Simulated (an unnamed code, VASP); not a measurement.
# AlCu: VASP beside the unnamed code, part 2 of 2

Wanted: the spread between two codes on one cell, functional and k mesh. Of the first pair: The cell is taken from a series of runs on this material, whose earlier steps may have relaxed, scaled, displaced or heated it; both programs get it as it stands.

VASP 6.6.1 and the unnamed code.

So far: Set-up; VASP: relaxation of cell and atoms, LDA, pair 1; the unnamed code: relaxation of cell and atoms, LDA, pair 1.

**4. Side by side**

Known differences besides the potentials themselves: the two LDA forms differ slightly; the data sets hold 22 valence electrons in the unnamed code (on its default PAW (the set named soft_2) files) and 14 in VASP; the cutoff is 420 eV in the unnamed code and 600 eV in VASP; VASP's log shows a relativistic correction to its local exchange, the unnamed code's none; the unnamed code adds a Pulay correction to the stress that steers its cell, VASP none. Total energies have different zeros and are not compared.

The two programs side by side:

| quantity | unnamed code | VASP | difference |
| --- | --- | --- | --- |
| volume (Å³) | 24.96 | 25.06 | -0.40 % |
| edge a after relaxation, in the typed setting (Å) | 2.922 | 2.926 | -0.13 % |

**5. VASP: relaxation of cell and atoms, LDA, pair 2**

The relaxed volume is the usual yardstick between codes: in a stiff, nearly cubic crystal its relative difference is about their pressure difference at one cell divided by the bulk modulus. Its start cell is another than that of the pair before, and may be another structure of the material.

Input file INCAR:

```
SYSTEM = AlCu
PREC = Accurate
ENCUT = 600
EDIFF = 1E-07
NELM = 120
ISMEAR = 0
SIGMA = 0.1
LREAL = .FALSE.
ALGO = Normal
GGA = CA
NBANDS = 13
LASPH = .TRUE.
LORBIT = 11
LWAVE = .FALSE.
LCHARG = .FALSE.
ISIF = 3
IBRION = 2
NSW = 80
EDIFFG = -0.005
GGA_COMPAT = .FALSE.
NELMIN = 4
```

Input file POSCAR:

```
AlCu
1.0
    2.9267799445      0.0000000000      0.0000000000
    0.0000000000      2.9267799445      0.0000000000
    0.0000000000      0.0000000000      2.9267799445
Al Cu
1 1
Direct
    0.0000000000      0.0000000000      0.0000000000
    0.4999998332      0.4999998332      0.4999998332
```

Input file KPOINTS:

```
Automatic mesh
0
Gamma
12 12 12
0 0 0
```

Potentials, in the order of the species: Al and Cu (LDA family, release 64).

Run with:

```sh
$ mpirun -np 1 vasp_std
```

Numbers of over 12 decimals in the logs are rounded to 6 here.

Output:

```text
[... set-up lines as in an earlier step ...]
 entering main loop
       N       E                     dE             d eps       ncg     rms          rms(c)
DAV:   1     0.577751032980E+02    0.57775E+02   -0.68291E+03  2230   0.161E+03
DAV:   2    -0.873110926310E+01   -0.66506E+02   -0.60915E+02  2264   0.235E+02
DAV:   3    -0.111721165695E+02   -0.24410E+01   -0.23573E+01  2706   0.520E+01
DAV:   4    -0.112142475310E+02   -0.42131E-01   -0.42107E-01  2578   0.557E+00
[...]
DAV:  11    -0.923240768407E+01    0.51515E-04   -0.44354E-04  3199   0.580E-01    0.184E-02
DAV:  12    -0.923240211125E+01    0.55728E-05   -0.21673E-05  3264   0.113E-01    0.695E-03
DAV:  13    -0.923240212406E+01   -0.12812E-07   -0.33184E-07  2376   0.512E-03
   1 F= -.92324021E+01 E0= -.92309448E+01  d E =-.923240E+01
[... from here on, the cycles between the ionic steps are left out ...]
   2 F= -.92321188E+01 E0= -.92306340E+01  d E =0.283334E-03
   3 F= -.92323529E+01 E0= -.92308846E+01  d E =0.492483E-04
   4 F= -.92323818E+01 E0= -.92309180E+01  d E =0.203348E-04
   5 F= -.92323952E+01 E0= -.92309348E+01  d E =0.695885E-05
   6 F= -.92323992E+01 E0= -.92309405E+01  d E =0.293094E-05
   7 F= -.92324005E+01 E0= -.92309427E+01  d E =0.158622E-05
[...]
reached required accuracy - stopping structural energy minimisation
```

From OUTCAR (step 5):

```text
  Total       -0.0077668     -0.0077668     -0.0077668     -0.0000000      0.0000000      0.0000000
  in kB       -0.4962729     -0.4962729     -0.4962729     -0.0000000      0.0000000      0.0000000
  external PRESSURE =      -0.4962729 kB  Pullay stress =       0.0000000 kB

 POSITION                                       TOTAL-FORCE (eV/Angst)
 -----------------------------------------------------------------------------------
      0.00000      0.00000      0.00000         0.000000      0.000000      0.000000
      1.46346      1.46346      1.46346        -0.000000     -0.000000      0.000000
 -----------------------------------------------------------------------------------
    total drift:                                0.000109      0.000109      0.000109

  FREE ENERGIE OF THE ION-ELECTRON SYSTEM (eV)
  ---------------------------------------------------
  free  energy   TOTEN  =        -9.2324005378 eV

  energy  without entropy=       -9.2294848492  energy(sigma->0) =       -9.23094269

[... 2 parts as in an earlier step ...]

[... 2 further parts left out ...]
[key lines of the parts left out:]
E-fermi :   9.7571
```

**6. The unnamed code: relaxation of cell and atoms, LDA, pair 2**

Its own start cell and the same functional (in two slightly different forms), mesh and smearing now go to the unnamed code, which takes its cutoff from its data sets.

The two relaxations start from unlike cells of this crystal, so only their ends are compared.

Input file input.yaml:

```yaml
crystal:
  lattice:
    - [2.997509, 0.0, 0.0]
    - [0.0, 2.997509, 0.0]
    - [0.0, 0.0, 2.997509]
  atoms:
    - { symbol: Al, position: [0.0, 0.0, 0.0] }
    - { symbol: Cu, position: [0.5, 0.5, 0.5] }
kpoints:
  mp_grid: { grid: [12, 12, 12] }
hamiltonian:
  xc: lda
scf:
  occupations: { method: gaussian, width: 0.1 }
output:
  forces: true
  stress: true
  eigenvalues: true
relax:
  adjacent_minimum: "off"
  f_tol: 0.005
  max_steps: 80
  cell: { stress_tol: 0.05 }
```

Run with:

```sh
$ dft run input.yaml --threads 2 --pin off --max-ram 5120MiB --backend cpu --events-out ev --progress --plain --runs-dir out
```

Output:

```text
[...]
Crystal: 2 atoms, lattice volume = 26.933 Å³
Basis set: ecut = 420 eV, 515 PW (Γ)
Bands: 15, of which v1, the nominal top of the filled ones, is band 11 counted from 1 (10 counted from 0)
Symmetry: 48 space group operations
[...]
k-points: 84 of 1728
[...]
k-point 83: bands = [... 7 lower, 10.3335, 10.3335, 14.6223, 14.6223, 14.6223, 16.2644, 16.4443, 16.4443]
--- Relaxed structure (4 steps of the walk, 4 accepted, 1 SCFs on fresh bases) ---
[...]
cell:  # Å, volume = 24.9680 Å³
    - [2.922768, 0, 0]
    - [0, 2.922768, 0.0]
    - [0, 0.0, 2.922768]
  atoms:
    - { symbol: Al, position: [0, 0, 0] }
    - { symbol: Cu, position: [0.5, 0.5, 0.5] }
[key lines of the parts left out:]
SCF converged after 6 iterations
Free energy (F): -7068.937400 eV
Fermi energy:    14.027063 eV
P = ⅓ Tr σ = -0.0200 GPa (-0.200 kbar)
```

Wall time 4.7 s (2 threads of Arm Neoverse V2, shared host); peak memory 0.32 GiB.

**7. Comparison**

What differs besides the data sets and the points named for the pairs above, as far as they apply: the data sets hold 22 valence electrons in the unnamed code (on its default PAW (the set named soft_2) files) and 14 in VASP. Total energies have different zeros and are not compared.

The two programs side by side:

| quantity | unnamed code | VASP | difference |
| --- | --- | --- | --- |
| volume (Å³) | 24.97 | 25.07 | -0.43 % |
| edge a after relaxation, in the typed setting (Å) | 2.923 | 2.927 | -0.14 % |

**8. What came out**

```yaml
difference_in_volume_relaxation_of_cell_and_atoms_lda_pair_1: -0.40 %
difference_in_volume_relaxation_of_cell_and_atoms_lda_pair_2: -0.43 %
```

In words: The difference in volume is -0.43 % (relaxation of cell and atoms, LDA, pair 2), within the 1.2 % picked in this series as the mark of a large difference, as far as the stopping tolerances let one tell. The data sets hold unlike numbers of valence electrons (22 in the unnamed code and 14 in VASP), so part of the differences may come from the potentials. How closely two codes agree says nothing of how well the functional describes the real material.

[Lines on the potential files, build, host, timing and source positions are cut from VASP's logs without a mark.]

[Logs are printed without paths, hosts, clocks, repeated set-up lines and the standing remarks that a program may print on its own settings, such as how far it seeks lower states.]

[Hosts, paths, dates, database ids (printed as entryN), source tags and the programs' standing remarks are cut or masked in the printed files.]

[VASP runs that did not converge can be left out without a line of their own.]
